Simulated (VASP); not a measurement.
# SrC2 (I4/mmm) in VASP: single point with PBEsol

Aim: the single point of SrC2 with PBEsol.

All numbers are computed with VASP 6.6.1; they aren't measurements. Logs are shortened: lines on timing, memory, paths and dates and some standing lists are left out, and cuts for length are marked.

## Step 1: The cell of the first run

It takes space group I4/mmm (No. 139, tetragonal). The conventional cell has a = 4.098 Å, b = 4.098 Å, c = 6.813 Å, α = 90.00°, β = 90.00°, γ = 90.00°. Within 3.6 Å of Sr (site symmetry 4/mmm) lie 10 C at 2.75 to 2.97 Å. C (site symmetry 4mm) has 1 C at 1.32 Å within 1.8 Å.

## Step 2: Single point, PBEsol

The input, INCAR:

```
SYSTEM = SrC2
  ALGO = Normal
  EDIFF = 1E-7
  ENCUT = 520
  GGA = PS
  ISIF = 2
  ISMEAR = -1
  ISYM = 0
  LASPH = .TRUE.
  LCHARG = .FALSE.
  LREAL = .FALSE.
  LWAVE = .FALSE.
  NBANDS = 16
  NELM = 80
  PREC = Accurate
  SIGMA = 0.03
```

The input, KPOINTS:

```
k-points
0
G
  8 8 8
  0 0 0
```

The input, POSCAR:

```
SrC2
1.0
   -2.0488908708      2.0488908708      3.4066710956
    2.0488908708     -2.0488908708      3.4066710956
    2.0488908708      2.0488908708     -3.4066710956
Sr C
1 2
Direct
    0.0000000000      0.0000000000      0.0000000000
    0.4033227620      0.4033227620      0.0000000000
    0.5966772380      0.5966772380      0.0000000000
```

Potentials or basis: VASP PAW PBE potentials, release 64 (Sr_sv, C).

Started as:

```console
cat potpaw_PBE.64/Sr_sv/POTCAR potpaw_PBE.64/C/POTCAR > POTCAR
mpirun -np 1 vasp_std > vasp.out
```

OUTCAR:

```text
SYSTEM = SrC2
   EDIFF = 1E-7
   ENCUT = 520
   GGA = PS
   ISIF = 2
   ISMEAR = -1
   ISYM = 0
   LASPH = .TRUE.
   LREAL = .FALSE.
   NELM = 80
   PREC = Accurate

 ion  position               nearest neighbor table
   1  0.000  0.000  0.000-   2 2.75   3 2.75   3 2.97   2 2.97   3 2.97   3 2.97   3 2.97   2 2.97
                             2 2.97   2 2.97
   2  0.403  0.403  0.000-   3 1.32   1 2.75   1 2.97   1 2.97   1 2.97   1 2.97
   3  0.597  0.597  0.000-   2 1.32   1 2.75   1 2.97   1 2.97   1 2.97   1 2.97

IMPORTANT INFORMATION: All symmetrisations will be switched off!
NOSYMM: (Re-)initialisation of all symmetry stuff for point group C_1.

----------------------------------------------------------------------------------------

                                     Primitive cell

  volume of cell :      57.2042

  direct lattice vectors                    reciprocal lattice vectors
    -2.048890871  2.048890871  3.406671096     0.000000000  0.244034471  0.146770846
     2.048890871 -2.048890871  3.406671096     0.244034471  0.000000000  0.146770846
     2.048890871  2.048890871 -3.406671096     0.244034471  0.244034471  0.000000000

  length of vectors
     4.472283036  4.472283036  4.472283036     0.284770968  0.284770968  0.345116859

  position of ions in fractional coordinates (direct lattice)
     0.000000000  0.000000000  0.000000000
     0.403322762  0.403322762  0.000000000
     0.596677238  0.596677238  0.000000000

  ion indices of the primitive-cell ions
   primitive index   ion index
                 1           1
                 2           2
                 3           3

----------------------------------------------------------------------------------------

 KPOINTS: k-points

Automatic generation of k-mesh.
 Grid dimensions read from file:
 generate k-points for:    8    8    8

 Generating k-lattice:

  Cartesian coordinates                     Fractional coordinates (reciprocal lattice)
     0.000000000  0.030504309  0.018346356     0.125000000  0.000000000  0.000000000
     0.030504309  0.000000000  0.018346356     0.000000000  0.125000000  0.000000000
     0.030504309  0.030504309  0.000000000     0.000000000  0.000000000  0.125000000

  Length of vectors
     0.035596371  0.035596371  0.043139607

  Shift w.r.t. Gamma in fractional coordinates (k-lattice)
     0.000000000  0.000000000  0.000000000

 Subroutine IBZKPT returns following result:
 ===========================================

 Found    260 irreducible k-points:

 Following reciprocal coordinates:
            Coordinates               Weight
  0.000000  0.000000  0.000000      1.000000
  0.125000 -0.000000  0.000000      2.000000
 -0.000000  0.125000  0.000000      2.000000
 -0.000000  0.125000 -0.125000      2.000000
  0.125000 -0.000000 -0.125000      2.000000
  0.250000 -0.000000  0.000000      2.000000
[... 16 lines left out ...]
  0.000000  0.375000 -0.125000      2.000000
  0.125000  0.250000 -0.375000      2.000000
 [... further k-points ...]
   k-points           NKPTS =    260   k-points in BZ     NKDIM =    260   number of bands    NBANDS=     16
   number of dos      NEDOS =    301   number of ions     NIONS =      3
   total plane-waves  NPLWV =  46656
   dimension x,y,z NGX =    36 NGY =   36 NGZ =   36
   dimension x,y,z NGXF=    72 NGYF=   72 NGZF=   72
   ions per type =               1   2
   NGX,Y,Z   is equivalent  to a cutoff of  13.38, 13.38, 13.38 a.u.
   NGXF,Y,Z  is equivalent  to a cutoff of  26.76, 26.76, 26.76 a.u.
 SYSTEM =  SrC2
   PREC   = accura    normal or accurate (medium, high low for compatibility)
   ISTART =      0    job   : 0-new  1-cont  2-samecut
   ICHARG =      2    charge: 1-file 2-atom 10-const
   ISPIN  =      1    spin polarized calculation?
   LNONCOLLINEAR =      F non collinear calculations
   LSORBIT =      F    spin-orbit coupling
   LASPH  =      T    aspherical Exc in radial PAW
   ENCUT  =  520.0 eV  38.22 Ry    6.18 a.u.   8.32  8.32  8.32*2*pi/ulx,y,z
   NELM   =     80;   NELMIN=  2; NELMDL= -5     # of ELM steps
   EDIFF  = 0.1E-06   stopping-criterion for ELM
   LREAL  =      F    real-space projection
   EDIFFG = 0.1E-05   stopping-criterion for IOM
   NSW    =      0    number of steps for IOM
   IBRION =     -1    ionic relax: 0-MD 1-quasi-New 2-CG
   NFREE  =      0    steps in history (QN), initial steepest desc. (CG)
   ISIF   =      2    stress and relaxation
   ISYM   =      0    0-nonsym 1-usesym 2-fastsym
   POTIM  = 0.5000    time-step for ionic-motion
   TEBEG  =    0.0;   TEEND  =   0.0 temperature during run
   PSTRESS=    0.0 pullay stress
   NELECT =      18.0000    total number of electrons
   NUPDOWN=      -1.0000    fix difference up-down
   EMIN   =  10.00;   EMAX   =-10.00  energy-range for DOS
   EFERMI =   0.00;   METHOD = LEGACY
   ISMEAR =    -1;   SIGMA  =   0.03  broadening in eV -4-tet -1-fermi 0-gaus
   EFERMI_NEDOS =   21; number of points for ismear=-14 and -15
   IALGO  =     38    algorithm
   IMIX   =      4    mixing-type and parameters
     AMIX     =   0.40;   BMIX     =  1.00
     AMIX_MAG =   1.60;   BMIX_MAG =  1.00
  volume/ion in A,a.u.               =      19.07       128.68
  Fermi-wavevector in a.u.,A,eV,Ry     =   1.113499  2.104207 16.869583  1.239879
  Thomas-Fermi vector in A             =   2.250084
   LORBIT       =      0    0 simple, 1 ext, 2 COOP (PROOUT), +10 PAW based schemes
   GGA     = PS    functional components
   LHFCALC =     F    Hartree Fock is set to
   AEXX    =    0.0000 exact exchange contribution
   IVDW    =     0    specifies the selected vdW correction
   LEPSILON=     F    determine dielectric tensor
   LRPA    =     F    only Hartree local field effects (RPA)
 non-spin polarized calculation
  energy-cutoff  :      520.00
  volume of cell :       57.20
 maximum number of plane-waves:      1565
 NGX is ok and might be reduce to    36
   NGX = 17   NGY = 17   NGZ = 17

 number of electron      18.0000000 magnetization

 Free energy of the ion-electron system (eV)
  ---------------------------------------------------
  ext. energy  EPLUGINS =         0.00000000
  ---------------------------------------------------
  free energy    TOTEN  =       -20.72237917 eV

  energy without entropy =      -20.72237917  energy(sigma->0) =      -20.72237917

 E-fermi :   1.2839     XC(G=0):  -9.1805

 val. band max:        0.6533955395   @ k =  -0.3750  -0.3750   0.3750
 cond. band min:       1.9633256108   @ k =   0.5000   0.5000   0.0000
 fundamental gap:      1.3099300713
 Fermi energy:         1.2839404043

 k-point     1 :       0.0000    0.0000    0.0000
  band No.  band energies     occupation
      1     -32.4800      2.00000
      2     -14.4883      2.00000
      3     -14.4883      2.00000
      4     -14.3907      2.00000
      5     -11.4875      2.00000
      6      -1.9508      2.00000
[... 8 lines left out ...]
     15      10.3040      0.00000
     16      10.4704      0.00000

 k-point     2 :       0.1250   -0.0000    0.0000
  band No.  band energies     occupation
      1     -32.4776      2.00000
      2     -14.5528      2.00000
      3     -14.4869      2.00000
      4     -14.4032      2.00000
      5     -11.3964      2.00000
      6      -2.3700      2.00000
[... 8 lines left out ...]
     15      10.1247      0.00000
     16      10.2562      0.00000

 k-point     3 :      -0.0000    0.1250    0.0000
  band No.  band energies     occupation
      1     -32.4776      2.00000
      2     -14.5528      2.00000
      3     -14.4869      2.00000
      4     -14.4032      2.00000
      5     -11.3964      2.00000
      6      -2.3700      2.00000
[... 8 lines left out ...]
     15      10.1247      0.00000
     16      10.2562      0.00000

 k-point     4 :      -0.0000    0.1250   -0.1250
  band No.  band energies     occupation
      1     -32.4776      2.00000
      2     -14.5528      2.00000
      3     -14.4869      2.00000
      4     -14.4032      2.00000
      5     -11.3964      2.00000
      6      -2.3700      2.00000
[... 8 lines left out ...]
     15      10.1247      0.00000
     16      10.2562      0.00000

 k-point     5 :       0.1250   -0.0000   -0.1250
  band No.  band energies     occupation
      1     -32.4776      2.00000
      2     -14.5528      2.00000
      3     -14.4869      2.00000
      4     -14.4032      2.00000
      5     -11.3964      2.00000
      6      -2.3700      2.00000
[... 8 lines left out ...]
     15      10.1247      0.00000
     16      10.2562      0.00000

 k-point     6 :       0.2500   -0.0000    0.0000
  band No.  band energies     occupation
      1     -32.4717      2.00000
      2     -14.7036      2.00000
      3     -14.4837      2.00000
      4     -14.4246      2.00000
      5     -11.1885      2.00000
      6      -2.8660      2.00000
[... 8 lines left out ...]
     15       9.1648      0.00000
     16       9.7274      0.00000
[... 267 lines left out ...]
 k-point    21 :       0.2500   -0.0000   -0.1250
  band No.  band energies     occupation
      1     -32.4745      2.00000
      2     -14.5896      2.00000
      3     -14.5190      2.00000
      4     -14.4202      2.00000
      5     -11.3060      2.00000
      6      -2.8046      2.00000
[... 8 lines left out ...]
     15       9.3503      0.00000
     16       9.8002      0.00000

 k-point    22 :       0.2500    0.1250    0.0000
  band No.  band energies     occupation
      1     -32.4687      2.00000
      2     -14.7124      2.00000
      3     -14.5274      2.00000
      4     -14.4382      2.00000
      5     -11.1429      2.00000
      6      -3.1291      2.00000
[... 8 lines left out ...]
     15       9.1030      0.00000
     16       9.4443      0.00000

 k-point    23 :       0.0000    0.3750   -0.1250
  band No.  band energies     occupation
      1     -32.4687      2.00000
      2     -14.7124      2.00000
      3     -14.5274      2.00000
      4     -14.4382      2.00000
      5     -11.1429      2.00000
      6      -3.1291      2.00000
[... 8 lines left out ...]
     15       9.1030      0.00000
     16       9.4443      0.00000

 k-point    24 :       0.1250    0.2500   -0.3750
  band No.  band energies     occupation
      1     -32.4687      2.00000
      2     -14.7124      2.00000
      3     -14.5274      2.00000
      4     -14.4382      2.00000
      5     -11.1429      2.00000
      6      -3.1291      2.00000
[... 8 lines left out ...]
     15       9.1030      0.00000
     16       9.4443      0.00000

 [... further k-points ...]

------------------------ aborting loop because EDIFF is reached ----------------------------------------

  FORCE on cell =-STRESS in cart. coord.  units (eV):
  Direction    XX          YY          ZZ          XY          YZ          ZX
  --------------------------------------------------------------------------------------
  -------------------------------------------------------------------------------------
  Total       -0.3768285     -0.3768287     -4.8120875     -0.0000004      0.0000004      0.0000002
  in kB      -10.5542281    -10.5542337   -134.7771429     -0.0000120      0.0000125      0.0000053
  external PRESSURE =     -51.9618682 kB  Pullay stress =       0.0000000 kB

 VOLUME and BASIS-vectors are now :
 -----------------------------------------------------------------------------
  energy-cutoff  :      520.00
  volume of cell :       57.20
      direct lattice vectors                 reciprocal lattice vectors
    -2.048890871  2.048890871  3.406671096     0.000000000  0.244034471  0.146770846
     2.048890871 -2.048890871  3.406671096     0.244034471  0.000000000  0.146770846
     2.048890871  2.048890871 -3.406671096     0.244034471  0.244034471  0.000000000

 POSITION                                       TOTAL-FORCE (eV/Angst)
 -----------------------------------------------------------------------------------
      0.00000      0.00000      0.00000         0.000000      0.000000     -0.000001
      0.00000      0.00000      2.74798        -0.000000      0.000000      3.475801
      0.00000      0.00000      4.06537         0.000000     -0.000001     -3.475800
 -----------------------------------------------------------------------------------
    total drift:                               -0.000000     -0.000000      0.000004

  FREE ENERGIE OF THE ION-ELECTRON SYSTEM (eV)
  ---------------------------------------------------
  free  energy   TOTEN  =       -20.7223791734 eV

  energy  without entropy=      -20.7223791734  energy(sigma->0) =      -20.72237917
```

It took 4.8 min on 1 thread of Intel Xeon Platinum 8259CL at 2.50GHz (Skylake/Cascade Lake), shared host; peak memory 0.38 GiB.

What came out:

```yaml
Free_energy: -20.7224 eV
Pressure: -5.2 GPa
Largest_force: 3.476 eV/Å
Band_gap_on_the_k_mesh: 1.31 eV (least direct gap 2.17 eV)
```

Forces on the atoms (eV/Å):
```
Sr   0.000  0.000  0.000
C    0.000  0.000  3.476
C    0.000  0.000 -3.476
```

Caveat: the stress differs along the axes, from -13 to -1 GPa; the PAW data sets were made with another functional, which shifts forces and pressure a little. A k mesh can miss the band edges.
